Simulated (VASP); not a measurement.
# CdGeAs2: cell size against the level of theory, part 3 of 3

Which functional gives the lattice of CdGeAs2 as experiment finds it, and is a dearer one worth its cost? LASPH is on for some levels and off for others; the table marks which. The start is a computed cell from the Materials Project.

VASP 6.6.1, plane waves and PAW; the level of theory is named at each step.

So far. Step 4 (Relaxation with PBE): It ends at 26.34 Å³/atom, +4.1 % from the start, with 0.00 GPa left. The conventional cell has a = 6.058 and c = 11.486 Å. Step 5 (Relaxation with r2SCAN): It ends at 25.33 Å³/atom, +0.1 % from the start, with 0.00 GPa left. The conventional cell has a = 5.983 and c = 11.320 Å.

**6. Relaxation with PBE + D3(BJ)**

This step: PBE with D3(BJ); plane waves and PAW (Cd, Ge_d, As) (VASP 6.6.1).

A dispersion term adds the long-range attraction that semilocal functionals lack. D3 with Becke-Johnson damping keeps a finite attraction at short range.

INCAR

```
SYSTEM = CdGeAs2
PREC = Accurate
ENCUT = 520
EDIFF = 1E-06
NELM = 100
ISMEAR = -1
SIGMA = 0.05
LREAL = .FALSE.
ALGO = Normal
GGA = PE
IVDW = 12
NBANDS = 44
LORBIT = 11
LWAVE = .FALSE.
LCHARG = .FALSE.
KPAR = 8
IBRION = 2
NSW = 60
ISIF = 3
EDIFFG = -0.01
```

POSCAR

```
CdGeAs2
1.0
   -2.9888745628      2.9888745628      5.6642966801
    2.9888745628     -2.9888745628      5.6642966801
    2.9888745628      2.9888745628     -5.6642966801
Cd Ge As
2 2 4
Direct
    0.2500000000      0.7500000000      0.5000000000
    0.5000000000      0.5000000000      0.0000000000
    0.0000000000      0.0000000000      0.0000000000
    0.7500000000      0.2500000000      0.5000000000
    0.8750000000      0.3462175700      0.9712175700
    0.6537824300      0.6250000000      0.5287824300
    0.3750000000      0.9037824300      0.0287824300
    0.0962175700      0.1250000000      0.4712175700
```

KPOINTS

```
Automatic mesh
0
Gamma
6 6 6
0 0 0
```

Potentials, in the order of the species: Cd, Ge_d and As (PBE family, release 64).

Launch:

```
mpirun -np 8 vasp_std
```

The log of the run:

```text
[... set-up lines as in an earlier step ...]
 entering main loop
       N       E                     dE             d eps       ncg     rms          rms(c)
[... 15 cycles as in an earlier step ...]
   1 F= -.32573812E+02 E0= -.32573238E+02  d E =-.325738E+02
[...]
2 F= -.32576407E+02 E0= -.32575848E+02  d E =-.259507E-02
[...]
3 F= -.32577229E+02 E0= -.32576683E+02  d E =-.341697E-02
[...]
4 F= -.32577356E+02 E0= -.32576814E+02  d E =-.127011E-03
[...]
5 F= -.32577406E+02 E0= -.32576863E+02  d E =-.177508E-03
[...]
reached required accuracy - stopping structural energy minimisation
```

The job ended after 1.8 min (8 MPI ranks of Intel Xeon 6975P-C (Granite Rapids), shared host; peak memory 5 GiB).

From OUTCAR (step 6):

```text
 Edisp (eV)   -2.68144

 Edisp (eV)   -2.67807

  Total       0.00219     0.00219     0.01524     0.00000     0.00000     0.00000
  in kB       0.01732     0.01732     0.12068     0.00000     0.00000     0.00000
  external pressure =        0.05 kB  Pullay stress =        0.00 kB

 POSITION                                       TOTAL-FORCE (eV/Angst)
 -----------------------------------------------------------------------------------
      2.99087      0.00000      2.82829         0.000000     -0.000000     -0.000000
      0.00000      0.00000      5.65658         0.000000     -0.000000     -0.000000
     -0.00000      0.00000      0.00000         0.000000     -0.000000      0.000000
      0.00000      2.99087      2.82829         0.000000     -0.000000      0.000000
      1.33656      4.48631      1.41415         0.000832     -0.000000      0.000000
      1.49544      1.65431      4.24244         0.000000     -0.000832     -0.000000
      1.65431     -1.49544      7.07073        -0.000832     -0.000000     -0.000000
      1.49544      1.33656     -1.41415         0.000000      0.000832      0.000000
 -----------------------------------------------------------------------------------
    total drift:                               -0.000002     -0.000002     -0.000000

  FREE ENERGIE OF THE ION-ELECTRON SYSTEM (eV)
  ---------------------------------------------------
  free  energy   TOTEN  =       -32.5774064091 eV

  energy  without entropy=      -32.5763203274  energy(sigma->0) =      -32.57686337

[... 2 parts as in an earlier step ...]

[... 2 further parts left out ...]
[key lines of the parts left out:]
E-fermi :   3.0310
```

It ends at 25.30 Å³/atom, under 0.05 % from the start, with 0.01 GPa left. The conventional cell has a = 5.982 and c = 11.313 Å. Against plain PBE, the dispersion term moves a by -1.3 % and c by -1.5 %.

**7. Relaxation with r2SCAN + rVV10**

This step: r2SCAN with rVV10; plane waves and PAW (Cd, Ge_d, As) (VASP 6.6.1).

LUSE_VDW switches on a nonlocal correlation term for dispersion.

INCAR, as its differences from that of step 6:

```diff
@@ -9,4 +9,8 @@
 ALGO = Normal
-GGA = PE
-IVDW = 12
+METAGGA = R2SCAN
+LUSE_VDW = .TRUE.
+IVDW_NL = 2
+BPARAM = 11.95
+CPARAM = 0.0093
+LASPH = .TRUE.
 NBANDS = 44
```

POSCAR is that of step 6.

KPOINTS is that of step 6.

Launch:

```
mpirun -np 8 vasp_std
```

The log of the run:

```text
[banner, memory and clock lines left out]
running    8 mpi-ranks, on    1 nodes
[...]
[... a notice as in an earlier step ...]

|                                                                             |
|               ----> ADVICE to this user running VASP <----                  |
|                                                                             |
|     You have switched on vdW-DFT.                                           |
|     This routine was written and supplied by Jiri Klimes. We recommend      |
|     that you carefully read and cite the following publications:            |
|       J. Klimes, D.R. Bowler, A. Michelides                                 |
|          J. Phys.: Cond Matt. 22 022201 (2010)                              |
|       J. Klimes, D.R. Bowler, A. Michelides                                 |
|          Phys. Rev. B. 83, 195131 (2011)                                    |
|     and references therein.                                                 |
[...]
Total rVV10 correction in eV:      2.1715952    85.8246778
Total rVV10 correction in eV:      2.1715952    85.8246778
Total rVV10 correction in eV:      2.1715952    85.8246778
Total rVV10 correction in eV:      2.1715952    85.8246778
Total rVV10 correction in eV:      2.1715952    85.8246778
Total rVV10 correction in eV:      2.1715952    85.8246778
Total rVV10 correction in eV:      2.1715928    85.8246778
Total rVV10 correction in eV:      2.1715928    85.8246778
Total rVV10 correction in eV:      2.1715928    85.8246778
Total rVV10 correction in eV:      2.1715928    85.8246778
Total rVV10 correction in eV:      2.1715928    85.8246778
Total rVV10 correction in eV:      2.1715928    85.8246778
Total rVV10 correction in eV:      2.1715928    85.8246778
Total rVV10 correction in eV:      2.1715928    85.8246778
   1 F= -.12578422E+03 E0= -.12578380E+03  d E =-.125784E+03
[... from here on, the cycles between the ionic steps are left out ...]
   2 F= -.12578819E+03 E0= -.12578792E+03  d E =-.396866E-02
   3 F= -.12578891E+03 E0= -.12578860E+03  d E =-.469107E-02
   4 F= -.12578891E+03 E0= -.12578860E+03  d E =-.469055E-02
   5 F= -.12578904E+03 E0= -.12578873E+03  d E =-.129734E-03
   6 F= -.12578912E+03 E0= -.12578880E+03  d E =-.208063E-03
[...]
reached required accuracy - stopping structural energy minimisation
```

Elapsed: 21 min, on 8 MPI ranks; peak memory 9.4 GiB.

OUTCAR, selected parts (step 7):

```text
  Total       -0.0048370     -0.0048370     -0.0365096      0.0000000     -0.0000000      0.0000000
  in kB       -0.0387004     -0.0387004     -0.2921130      0.0000000     -0.0000000      0.0000000
  external PRESSURE =      -0.1231712 kB  Pullay stress =       0.0000000 kB

 POSITION                                       TOTAL-FORCE (eV/Angst)
 -----------------------------------------------------------------------------------
      2.98188     -0.00000      2.81512         0.000000      0.000000     -0.000000
      0.00000      0.00000      5.63024         0.000000      0.000000      0.000000
      0.00000      0.00000     -0.00000         0.000000     -0.000000      0.000000
     -0.00000      2.98188      2.81512         0.000000     -0.000000      0.000000
      1.32157      4.47282      1.40756        -0.008649     -0.000000     -0.000000
      1.49094      1.66031      4.22268         0.000000      0.008649      0.000000
      1.66031     -1.49094      7.03781         0.008649      0.000000      0.000000
      1.49094      1.32157     -1.40756         0.000000     -0.008649     -0.000000
 -----------------------------------------------------------------------------------
    total drift:                                0.000311      0.000311      0.000193

  FREE ENERGIE OF THE ION-ELECTRON SYSTEM (eV)
  ---------------------------------------------------
  free  energy   TOTEN  =      -125.7891182305 eV

  energy  without entropy=     -125.7884788392  energy(sigma->0) =     -125.78879853

[... 2 parts as in an earlier step ...]

[... 2 further parts left out ...]
[key lines of the parts left out:]
E-fermi :   2.9612
```

It ends at 25.03 Å³/atom, -1.1 % from the start, with -0.01 GPa left. The conventional cell has a = 5.964 and c = 11.260 Å. Against plain r2SCAN, the dispersion term moves a by -0.3 % and c by -0.5 %.

**8. Relaxation with BLYP + D3(BJ)**

This step: BLYP with D3(BJ); plane waves and PAW (Cd, Ge_d, As) (VASP 6.6.1).

BLYP comes from molecular chemistry and underbinds dense solids.

INCAR, as its differences from that of step 7:

```diff
@@ -9,8 +9,12 @@
 ALGO = Normal
-METAGGA = R2SCAN
-LUSE_VDW = .TRUE.
-IVDW_NL = 2
-BPARAM = 11.95
-CPARAM = 0.0093
-LASPH = .TRUE.
+GGA = B5
+ALDAX = 1
+AGGAX = 1
+AGGAC = 1
+ALDAC = 0
+IVDW = 12
+VDW_S6 = 1
+VDW_S8 = 2.6996
+VDW_A1 = 0.4298
+VDW_A2 = 4.2359
 NBANDS = 44
```

POSCAR is that of step 7.

KPOINTS is that of step 7.

Launch:

```
mpirun -np 8 vasp_std
```

The log of the run:

```text
[banner, memory and clock lines left out]
running    8 mpi-ranks, on    1 nodes
[...]
[... a notice as in an earlier step ...]

 [... a notice as in an earlier step ...]

 LDA part: xc-table for (Slater(with rela. corr.)+VWN5), standard interpolation
 POSCAR, INCAR and KPOINTS ok, starting setup
[...]
entering main loop
       N       E                     dE             d eps       ncg     rms          rms(c)
DAV:   1     0.711742146417E+03    0.71174E+03   -0.33417E+04  3404   0.265E+03
DAV:   2     0.847038518853E+02   -0.62704E+03   -0.60789E+03  2672   0.816E+02
DAV:   3    -0.194645792165E+02   -0.10417E+03   -0.10240E+03  3000   0.183E+02
DAV:   4    -0.257757819288E+02   -0.63112E+01   -0.62807E+01  3128   0.512E+01
[...]
DAV:  13    -0.247862563478E+02   -0.52112E-05   -0.15403E-05  2628   0.322E-02    0.788E-03
DAV:  14    -0.247862541931E+02    0.21547E-05   -0.61660E-06  2884   0.215E-02    0.108E-03
DAV:  15    -0.247862541847E+02    0.83983E-08   -0.15172E-06  1872   0.516E-03
   1 F= -.30840006E+02 E0= -.30839429E+02  d E =-.308400E+02
[... from here on, the cycles between the ionic steps are left out ...]
   2 F= -.30847356E+02 E0= -.30846789E+02  d E =-.735061E-02
   3 F= -.30847355E+02 E0= -.30846788E+02  d E =-.734913E-02
   4 F= -.30849049E+02 E0= -.30848496E+02  d E =-.169448E-02
   5 F= -.30849322E+02 E0= -.30848776E+02  d E =-.196758E-02
[...]
reached required accuracy - stopping structural energy minimisation
```

Elapsed: 3.6 min, on 8 MPI ranks; peak memory 5 GiB.

From OUTCAR (step 8):

```text
 Edisp (eV)   -5.98849

 Edisp (eV)   -5.99805

  Total       0.01371     0.01371     0.02866     0.00000    -0.00000     0.00000
  in kB       0.10770     0.10770     0.22506     0.00000    -0.00000     0.00000
  external pressure =        0.15 kB  Pullay stress =        0.00 kB

 POSITION                                       TOTAL-FORCE (eV/Angst)
 -----------------------------------------------------------------------------------
      2.99935      0.00000      2.83481        -0.000000      0.000000     -0.000000
      0.00000      0.00000      5.66961        -0.000000      0.000000     -0.000000
     -0.00000      0.00000      0.00000        -0.000000      0.000000     -0.000000
      0.00000      2.99935      2.83481        -0.000000      0.000000      0.000000
      1.34419      4.49902      1.41740         0.005675      0.000000     -0.000000
      1.49967      1.65515      4.25221        -0.000000     -0.005675     -0.000000
      1.65515     -1.49967      7.08701        -0.005675      0.000000     -0.000000
      1.49967      1.34419     -1.41740        -0.000000      0.005675     -0.000000
 -----------------------------------------------------------------------------------
    total drift:                                0.000007      0.000007      0.000004

  FREE ENERGIE OF THE ION-ELECTRON SYSTEM (eV)
  ---------------------------------------------------
  free  energy   TOTEN  =       -30.8493222493 eV

  energy  without entropy=      -30.8482291687  energy(sigma->0) =      -30.84877571

[... 2 parts as in an earlier step ...]

[... 2 further parts left out ...]
[key lines of the parts left out:]
E-fermi :   3.3990
```

It ends at 25.50 Å³/atom, +0.8 % from the start, with 0.01 GPa left. The conventional cell has a = 5.999 and c = 11.339 Å.

**9. Relaxation with AM05**

This step: AM05; plane waves and PAW (Cd, Ge_d, As) (VASP 6.6.1).

AM05 is built from the electron gas and the surface model, and does well on lattice constants.

INCAR, as its differences from that of step 8:

```diff
@@ -9,12 +9,3 @@
 ALGO = Normal
-GGA = B5
-ALDAX = 1
-AGGAX = 1
-AGGAC = 1
-ALDAC = 0
-IVDW = 12
-VDW_S6 = 1
-VDW_S8 = 2.6996
-VDW_A1 = 0.4298
-VDW_A2 = 4.2359
+GGA = AM
 NBANDS = 44
```

POSCAR is that of step 8.

KPOINTS is that of step 8.

Launch:

```
mpirun -np 8 vasp_std
```

The log of the run:

```text
[... set-up lines as in an earlier step ...]
 entering main loop
       N       E                     dE             d eps       ncg     rms          rms(c)
DAV:   1     0.698596221376E+03    0.69860E+03   -0.33325E+04  3392   0.264E+03
DAV:   2     0.773819880951E+02   -0.62121E+03   -0.60269E+03  2680   0.812E+02
DAV:   3    -0.257009667675E+02   -0.10308E+03   -0.10102E+03  3016   0.182E+02
DAV:   4    -0.319650351984E+02   -0.62641E+01   -0.62372E+01  3116   0.509E+01
[...]
DAV:  13    -0.311496717820E+02   -0.12288E-04   -0.25944E-05  2616   0.363E-02    0.960E-03
DAV:  14    -0.311496696448E+02    0.21372E-05   -0.14046E-05  2808   0.314E-02    0.982E-04
DAV:  15    -0.311496699433E+02   -0.29854E-06   -0.23437E-06  2456   0.698E-03
   1 F= -.31149670E+02 E0= -.31149104E+02  d E =-.311497E+02
[...]
2 F= -.31153262E+02 E0= -.31152707E+02  d E =-.359236E-02
[...]
3 F= -.31154141E+02 E0= -.31153593E+02  d E =-.447091E-02
[...]
4 F= -.31154897E+02 E0= -.31154349E+02  d E =-.756202E-03
[...]
5 F= -.31154906E+02 E0= -.31154358E+02  d E =-.764960E-03
[...]
reached required accuracy - stopping structural energy minimisation
```

Elapsed: 2.8 min, on 8 MPI ranks; peak memory 5 GiB.

Parts of OUTCAR (step 9):

```text
  Total       -0.0570796     -0.0570796      0.0669857      0.0000000      0.0000000      0.0000000
  in kB       -0.4533531     -0.4533531      0.5320321      0.0000000      0.0000000      0.0000000
  external PRESSURE =      -0.1248913 kB  Pullay stress =       0.0000000 kB

 POSITION                                       TOTAL-FORCE (eV/Angst)
 -----------------------------------------------------------------------------------
      2.98361      0.00000      2.83257         0.000000     -0.000000      0.000000
      0.00000      0.00000      5.66514         0.000000     -0.000000     -0.000000
     -0.00000      0.00000      0.00000         0.000000     -0.000000      0.000000
      0.00000      2.98361      2.83257         0.000000     -0.000000     -0.000000
      1.33577      4.47541      1.41629         0.003505     -0.000000      0.000000
      1.49180      1.64784      4.24886         0.000000     -0.003505      0.000000
      1.64784     -1.49180      7.08143        -0.003505     -0.000000      0.000000
      1.49180      1.33577     -1.41629         0.000000      0.003505      0.000000
 -----------------------------------------------------------------------------------
    total drift:                               -0.000000     -0.000000      0.000002

  FREE ENERGIE OF THE ION-ELECTRON SYSTEM (eV)
  ---------------------------------------------------
  free  energy   TOTEN  =       -31.1549058180 eV

  energy  without entropy=      -31.1538091884  energy(sigma->0) =      -31.15435750

[... 2 parts as in an earlier step ...]

[... 2 further parts left out ...]
[key lines of the parts left out:]
E-fermi :   2.9845
```

It ends at 25.22 Å³/atom, -0.3 % from the start, with -0.01 GPa left. The conventional cell has a = 5.967 and c = 11.330 Å.

**10. The cells as a table**

This step: relaxed cells at several levels; plane waves and PAW (VASP 6.6.1).

Derived from the runs above.

Lengths are those of the conventional cell; cost is the wall time of each run, as given at its step, times its ranks, without the set-up around it; LASPH differs between rows, which moves results and costs too. Results by level, by row:

```tsv
level	volume (Å³/atom)	change from the start (%)	a (Å)	c (Å)	cost (core minutes)	LASPH
LDA	24.41	-3.5	5.895	11.24	20.7	off
PBEsol	25.07	-0.9	5.955	11.31	21.5	off
PBE	26.34	4.1	6.058	11.49	16.4	off
r2SCAN	25.33	0.1	5.983	11.32	41.6	on
PBE + D3(BJ)	25.3	0	5.982	11.31	14.5	off
r2SCAN + rVV10	25.03	-1.1	5.964	11.26	170	on
BLYP + D3(BJ)	25.5	0.8	5.999	11.34	28.8	off
AM05	25.22	-0.3	5.967	11.33	22	off
```

**11. Summary of results**

```
volume, LDA            : 24.41 Å³/atom
volume, PBEsol         : 25.07 Å³/atom
volume, PBE            : 26.34 Å³/atom
volume, r2SCAN         : 25.33 Å³/atom
volume, PBE + D3(BJ)   : 25.30 Å³/atom
volume, r2SCAN + rVV10 : 25.03 Å³/atom
volume, BLYP + D3(BJ)  : 25.50 Å³/atom
volume, AM05           : 25.22 Å³/atom
```

For CdGeAs2 the levels give volumes between 24.41 Å³/atom (LDA) and 26.34 Å³/atom (PBE), a spread of 7.9 %, while the cost of the finished runs spans a factor of 12. Within 1 % of experiment on every length: LDA, PBEsol, r2SCAN, PBE + D3(BJ) and r2SCAN + rVV10. The nearest, r2SCAN + rVV10, took 12 times the core time of PBE + D3(BJ) and lowers the largest miss from 0.87 to 0.40 %. Thermal and zero-point expansion, often some tenths of a per cent in length, bear on this order: with the measured lengths lowered by an assumed 0.4 % the nearest becomes LDA. The costs hold the number of ionic steps as well as the price of the functional. The closing table has room for seven levels; AM05 stands in the table of levels alone. Adding D3(BJ) to PBE changes the volume by -4.0 % (a by -1.3 % and c by -1.5 %). Adding rVV10 to r2SCAN changes the volume by -1.2 % (a by -0.3 % and c by -0.5 %). Within 0.02 Å all end in space group I-42d; the runs can't lower the symmetry of the start. LASPH is on for some levels and off for others, so differences between them are not the functional's alone. Each is a single relaxation on the plane waves of the start cell, so larger changes of volume carry a basis-set error that was not tested here.

Computed beside measured:

| quantity | measured | LDA | PBEsol | PBE | r2SCAN | PBE + D3(BJ) | r2SCAN + rVV10 | BLYP + D3(BJ) |
| --- | --- | --- | --- | --- | --- | --- | --- | --- |
| lattice constant a (Å) | 5.9452 | 5.895 (-0.8 %) | 5.955 (+0.2 %) | 6.058 (+1.9 %) | 5.983 (+0.6 %) | 5.982 (+0.6 %) | 5.964 (+0.3 %) | 5.999 (+0.9 %) |
| lattice constant c (Å) | 11.2153 | 11.241 (+0.2 %) | 11.310 (+0.8 %) | 11.486 (+2.4 %) | 11.320 (+0.9 %) | 11.313 (+0.9 %) | 11.260 (+0.4 %) | 11.339 (+1.1 %) |

Measured values from arxiv:1401.4037 (2014).

How well it matches: For the lattice constant a, of the levels listed nearest comes PBEsol (+0.2 %, good agreement) and farthest PBE (+1.9 %, a clear miss). For the lattice constant c, of the levels listed nearest comes LDA (+0.2 %, good agreement) and farthest PBE (+2.4 %, a clear miss). The grades are ours: good and fair within 0.7 and 1.5 % for the lattice constant a and 0.8 and 2 % for the lattice constant c. Zero-point motion and thermal expansion are not in the computed lattice constants.

[Lines on the potential files, build, host, timing and source positions are cut from VASP's logs without a mark.]

[Logs are printed without paths, hosts, clocks, repeated set-up lines and the standing remarks that a program may print on its own settings, such as how far it seeks lower states.]

[Hosts, paths, dates, database ids (printed as entryN), source tags and the programs' standing remarks are cut or masked in the printed files.]

[A measured line is paired with the nearest computed mode of its activity, which favours agreement.]

[In band tables of VASP the shares of atoms and orbitals are scaled to a sum of 1 inside the atoms' spheres.]
